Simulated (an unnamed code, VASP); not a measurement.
**Cross-check of WS2 (Tungstenite) between VASP and the unnamed code**

Aim: how closely do two programs agree when they are given the same cell, functional and k mesh?

Calculated with the unnamed code; plane waves, with VASP 6.6.1 beside it; zone-centre phonons at LDA.

## 1. Set-up

The structure is trigonal, space group R3m (No. 160). Conventional cell: a = 3.158 Å, b = 3.158 Å, c = 18.490 Å, α = 90.00°, β = 90.00°, γ = 120.00°. Nearest to W lie 6 S at 2.39 Å. S has 3 W at 2.39 Å nearest. Nearest to S lie 3 W at 2.39 Å. Farther neighbours and most contacts between anions are not listed.

## 2. The unnamed code: zone-centre phonons, LDA

The unnamed code runs on its default PAW (the set named soft_2) files.

Second derivatives magnify differences that forces hide, and they need a tight electronic threshold.

The input, input.yaml:

```yaml
crystal:
  lattice:
    - [1.579, 0.9116360751, 6.1633333333]
    - [-1.579, 0.9116360751, 6.1633333333]
    - [0.0, -1.8232721501, 6.1633333333]
  atoms:
    - { symbol: W, position: [0.9993329089, 0.9993329089, 0.9993329089] }
    - { symbol: S, position: [0.5820875814, 0.5820875814, 0.5820875814] }
    - { symbol: S, position: [0.7498795098, 0.7498795098, 0.7498795098] }
hamiltonian:
  xc: lda
  pseudopotentials: { kind: paw }
kpoints:
  mp_grid: { grid: [12, 12, 12] }
scf:
  occupations: { method: fixed }
phonons:
  method: dfpt
  qpoints: [[0, 0, 0]]
  dielectric: true
  rigid_motions: translations
```

On the command line:

```bash
dft run input.yaml --threads 4 --pin off --max-ram 9216MiB --backend cpu --events-out ev --progress --plain --runs-dir out
```

Numbers of over 12 decimals in the logs are rounded to 6 here.

Log:

```text
Engine: dft, aarch64-unknown-linux-gnu
Pseudopotentials: kind: paw
Pseudopotential: W, paw, valence charge 14, recommended cutoff 420 eV (normal), W.paw
Pseudopotential: S, paw, valence charge 6, recommended cutoff 420 eV (normal), S.paw
Functional definition: SPW92
  exchange = slater_x
  correlation = pw_c
Crystal: 3 atoms, lattice volume = 53.232 Å³
Basis set: ecut = 420 eV, 1011 PW (Γ), exchange–correlation on 90×90×90 points (8 copies of the dense FFT grid, shifted against one another)
Bands: 17, of which v1, the nominal top of the filled ones, is band 13 counted from 1 (12 counted from 0)
Symmetry: 6 space group operations
k-points: 476 of 1728 (irreducible under 2 space group operations, time reversal used)
Non-local potential: W, projectors of the file, l = 0: 3, l = 1: 2, l = 2: 2, l = 3: 1
Non-local potential: S, projectors of the file, l = 0: 2, l = 1: 2, l = 2: 2
PAW form: soft (Blöchl's): semilocal exchange-correlation on the pseudo side does not see the compensation charge
PAW frozen core: W, regenerated for the run's functional, and the local potential with it (the file was generated under x = pbe(κ = 0.804, μ = 0.219515), c = pbe(β = 0.066725))
PAW frozen core: S, regenerated for the run's functional, and the local potential with it (the file was generated under x = pbe(κ = 0.804, μ = 0.219515), c = pbe(β = 0.066725))
PAW one-centre angular grid: W, 590 points (default); XC on 64 Gauss nodes
PAW one-centre angular grid: S, 110 points (default); XC on 64 Gauss nodes
Initial density: superposition of atomic densities (neutral atoms: chi_scale 0, normalization atom), corrected by the library's trained network
Initial wavefunctions: pseudopotential atomic-orbital guess
Functional: x = slater, c = lda
SCF iter   1: F=—  HF=-11871.688252 eV  |F-HF|=—  |Δ(HF+E_count)|=         —  Δρ=1.00e-2  dr2=8.40e-2  ethr=1.77e-3  ⟨swp⟩=5.0  Hψ=40115  notcnv=0  defer=814
preconditioner: auto → none  [insulator: Δε(μ)=0.964 eV  Ē_g=8.770 eV  n_scr=16 (ndim 8)  ℏωp=21.6 eV  f_vac=0.017  ε∞_Penn≈7.1]
SCF iter   2: F=—  HF=-11871.713548 eV  |F-HF|=—  |Δ(HF+E_count)|=   2.53e-2  Δρ=1.14e-2  dr2=2.37e-1  ethr=3.23e-4  ⟨swp⟩=3.7  Hψ=18313  notcnv=0  defer=945  recentre
SCF iter   3: F=—  HF=-11871.675578 eV  |F-HF|=—  |Δ(HF+E_count)|=   3.80e-2  Δρ=4.39e-3  dr2=7.73e-3  ethr=3.23e-4  ⟨swp⟩=2.3  Hψ=12555  notcnv=0  defer=938
SCF iter   4: F=—  HF=-11871.674940 eV  |F-HF|=—  |Δ(HF+E_count)|=   6.38e-4  Δρ=9.81e-4  dr2=2.08e-4  ethr=2.97e-5  ⟨swp⟩=2.2  Hψ=11767  notcnv=0  defer=950
SCF iter   5: F=—  HF=-11871.674966 eV  |F-HF|=—  |Δ(HF+E_count)|=   2.60e-5  Δρ=1.56e-4  dr2=2.22e-5  ethr=7.98e-7  ⟨swp⟩=2.1  Hψ=11379  notcnv=0  defer=704
SCF iter   6: F=—  HF=-11871.674964 eV  |F-HF|=—  |Δ(HF+E_count)|=   2.39e-6  Δρ=1.01e-4  dr2=2.55e-6  ethr=8.53e-8  ⟨swp⟩=2.0  Hψ=11171  notcnv=0  defer=107
SCF iter   7: F=—  HF=-11871.674915 eV  |F-HF|=—  |Δ(HF+E_count)|=   4.84e-5  Δρ=2.30e-5  dr2=1.54e-7  ethr=9.82e-9  ⟨swp⟩=2.1  Hψ=12086  notcnv=0  defer=17
SCF iter   8: F=—  HF=-11871.674915 eV  |F-HF|=—  |Δ(HF+E_count)|=   1.30e-9  Δρ=6.62e-6  dr2=2.09e-8  ethr=5.92e-10  ⟨swp⟩=2.5  Hψ=11809  notcnv=0  defer=17
SCF iter   9: F=—  HF=-11871.674915 eV  |F-HF|=—  |Δ(HF+E_count)|=   4.88e-9  Δρ=7.14e-7  dr2=2.06e-10  ethr=8.03e-11  ⟨swp⟩=2.0  Hψ=12370  notcnv=0  defer=17
SCF iter  10: F=-11871.674915 eV  HF=-11871.674915 eV  |F-HF|=0.00e0  |Δ(HF+E_count)|=  1.46e-11  Δρ=1.84e-7  dr2=1.28e-11  ethr=1.00e-12  ⟨swp⟩=8.7  Hψ=51325  notcnv=0
SCF 1 converged in 10 iterations: F = -11871.674915 eV  dr2 = 1.28e-11
  greatest PAW one-centre occupation: 1.000 electrons in one spin orbital (limit 2), on the W atom at site 0 (counted from 0), in its partial waves of l = 0
NSCF: frozen V_eff on 5 k-points
DFPT response loops at Γ: preconditioner auto → Resta (q_TF=auto, 2.421 Å⁻¹)  ε∞=7.9 (no band partly filled); β = 1.00, the filter's whole step (`scf.mixing.beta` (0.50) is not read by the response loops at its default; to damp them type it under 1.00, their step now; it binds the ground state too); Broyden in place of MSR1
── the response to a field inside a basis, on 12×12×12 k-points: an SCF that follows is theirs, and a resumed run solves both again ──
Bands: 14, of which v1, the nominal top of the filled ones, is band 13 counted from 1 (12 counted from 0)
k-points: 182 of 1728 (time reversal used)
Initial density: handed on by an earlier stage of this run
Initial wavefunctions: pseudopotential atomic-orbital guess (no wavefunctions were taken with the density)
Eigensolver: Dense (182 Hₖ)
SCF iter   1: F=—  HF=-11871.670281 eV  |F-HF|=—  |Δ(HF+E_count)|=         —  Δρ=1.50e-4  dr2=1.97e-6  ethr=1.00e-1
preconditioner: auto → none  [insulator: Δε(μ)=0.983 eV  Ē_g=7.860 eV  n_scr=16 (ndim 8)  ℏωp=21.6 eV  f_vac=0.012  ε∞_Penn≈8.5]
SCF iter   2: F=—  HF=-11871.670282 eV  |F-HF|=—  |Δ(HF+E_count)|=   6.81e-7  Δρ=7.42e-5  dr2=4.93e-7  ethr=7.57e-9
SCF iter   3: F=—  HF=-11871.670283 eV  |F-HF|=—  |Δ(HF+E_count)|=   4.83e-7  Δρ=2.73e-5  dr2=1.41e-6  ethr=1.90e-9  recentre
SCF iter   4: F=-11871.670282 eV  HF=-11871.670282 eV  |F-HF|=1.26e-9  |Δ(HF+E_count)|=   2.28e-7  Δρ=3.25e-6  dr2=2.54e-9  ethr=1.90e-9
SCF 1 converged in 4 iterations: F = -11871.670282 eV  dr2 = 2.54e-9
DFPT response loops at Γ: preconditioner auto → Resta (q_TF=auto, 2.421 Å⁻¹)  ε∞=7.8 (no band partly filled); β = 1.00, the filter's whole step (`scf.mixing.beta` (0.50) is not read by the response loops at its default; to damp them type it under 1.00, their step now; it binds the ground state too); Broyden in place of MSR1
SCF converged after 10 iterations
Free energy (F): -11871.674915 eV
Harris-Foulkes:  -11871.674915 eV  (|F-HF|=0.00e0)
Internal energy: -11871.674915 eV  (E = F + TS)
E sigma→0 (E₀):  -11871.674915 eV
Fermi energy:    11.523733 eV
--- Per-component energies (eV) ---
  E_band       = -193.501947
  E_kinetic    = 668.842507
  E_local      = -1787.013234  (includes V_loc(G=0)·N_el)
  E_nonlocal   = 65.250997
  E_hartree    = 708.767060
  E_xc         = -459.251212
  E_vxc        = -416.588142  (∫ρ·V_xc dr)
  E_paw        = -9447.401277  (= ΣΔE_a)
  E_vpaw       = -141.528144  (= ΣTr[D̂ρ^β])
  E_aug_tail   = -0.000068  (compensation charges beyond the density's cutoff)
  E_ewald      = -1621.459238
  E_core_change = 0.589548  (= ΣΔE_core)
  E_smearing   = -0.000000  (= −TS)
  E_closure    = 0.000000  (closes the sum)
  Σ components = -11871.674915   (vs F -11871.674915, Δ=0.00e0)
--- Band table (eV; the first three rows and the last of 476) ---
  k-point 0: bands = [... 9 lower, 9.1179, 9.1179, 9.9942, 10.2405, 13.6824, 13.6824, 14.0261, 14.0261]
  k-point 1: bands = [... 9 lower, 8.6725, 8.9298, 10.0821, 10.3318, 13.6008, 13.6720, 13.8720, 13.9507]
  k-point 2: bands = [... 9 lower, 8.3078, 8.4934, 9.9815, 10.2591, 13.0047, 13.6874, 13.8220, 14.3971]
  k-point 475: bands = [... 9 lower, 7.8382, 9.1497, 9.1497, 11.5237, 13.7724, 13.7724, 13.8913, 13.8913]
--- Phonons (Γ-DFPT): 6 representative perturbations + reference, on 476 of 1728 k-points (Σ response iterations 18) ---
  k mesh reduced under 2 symmetry operations, with k and −k counted as one. Each operation leaves every solved perturbation unchanged. A smaller set is not considered because the run solves the response to a homogeneous field
  ASR residual: 6.656e-5 → 0.000e0 eV/Å²; symmetrization residual: 2.893e-6 eV/Å²
  ASR residual per site (eV/Å²): 1.77e-5 3.05e-5 6.66e-5
  Γ frequencies (cm⁻¹): 0.00 0.00 0.00 297.43 297.43 354.31 354.31 419.28 433.13
  ε∞ (high-frequency dielectric tensor):
       14.027541     0.000000     0.000000
        0.000000    14.027541    -0.000000
        0.000000    -0.000000     6.254610
  ε⁰ (static dielectric tensor: ions relaxed, cell fixed):
       14.096091    -0.000000    -0.000000
       -0.000000    14.096091    -0.000000
       -0.000000    -0.000000     6.288341
  ε⁰ − ε∞ (ionic part):
        0.068550    -0.000000    -0.000000
       -0.000000     0.068550    -0.000000
       -0.000000    -0.000000     0.033732
  softest optical mode at Γ: 297.43 cm⁻¹; the repairs (sum rule, projections) moved no ω² at Γ by more than (0.89 cm⁻¹)²
  Born effective charges Z* (e; rows j = field, columns β = displacement):
    site 0:
        -0.66516    0.00000    0.00000
         0.00000   -0.66516    0.00000
        -0.00000    0.00000   -0.56621
    site 1:
         0.32674    0.00000    0.00000
        -0.00000    0.32674   -0.00000
        -0.00000   -0.00000    0.24296
    site 2:
         0.33841    0.00000    0.00000
         0.00000    0.33841   -0.00000
         0.00000   -0.00000    0.32324
  Z* charge neutrality: 1.265e-3 e pre-enforcement
  solved inside a basis spanned on kpoints, on 12×12×12 k-points, its susceptibility summed on 16×16×16: ε∞ is read to err by 4.4e-2, Z* by 1.5e-2 e (field_mesh: kpoints solves on kpoints); Z* is corrected for what the basis lacks
  optical modes at Γ without the LO–TO term, one row a degenerate level:
      ω (cm⁻¹)  modes    IR ((D/Å)²/amu)
        297.43      2             0.0001
        354.31      2             0.4294
        419.28      1             0.0005
        433.13      1             0.1574
  optical modes at Γ + LO–TO along q̂ = [1.0000, 0.0000, 0.0000]:
      ω (cm⁻¹)  modes    IR ((D/Å)²/amu)
        297.43      1             0.0000
        297.43      1             0.0000
[...]
optical modes at Γ + LO–TO along q̂ = [0.0000, 1.0000, 0.0000]:
      ω (cm⁻¹)  modes    IR ((D/Å)²/amu)
[...]
354.31      1             0.2147
        355.18      1             0.2147
        419.28      1             0.0005
        433.13      1             0.1574
  optical modes at Γ + LO–TO along q̂ = [0.0000, 0.0000, 1.0000]:
      ω (cm⁻¹)  modes    IR ((D/Å)²/amu)
        297.43      2             0.0001
        354.31      2             0.4294
        419.28      1             0.0005
        434.29      1             0.1574
--- Phonons (arbitrary-q DFPT): 1 explicit q-point ---
  q = [0, 0, 0] (of the zone-centre solve; hermiticity 1.28e-7, symmetrization 4.41e-8): -0.00 -0.00 0.00 297.43 297.43 354.31 354.31 419.28 433.13
  sum rule: each row above includes the acoustic sum rule's correction from the zone centre's row sums; it moved no ω² by more than (0.75 cm⁻¹)²
```

Wall time 3.8 min (4 threads of Arm Neoverse V1, shared host); peak memory 1.8 GiB.

In the SCF lines HF is the Harris–Foulkes energy and dr2 the Hartree energy of the density residual, in eV; the loop may stop once dr2 is under the threshold and the program's other checks hold. Hψ counts applications of the Hamiltonian.

(Part 1 of 3 ends here.)

[Lines on the potential files, build, host, timing and source positions are cut from VASP's logs without a mark.]

[Logs are printed without paths, hosts, clocks, repeated set-up lines and the standing remarks that a program may print on its own settings, such as how far it seeks lower states.]

[Hosts, paths, dates, database ids (printed as entryN), source tags and the programs' standing remarks are cut or masked in the printed files.]
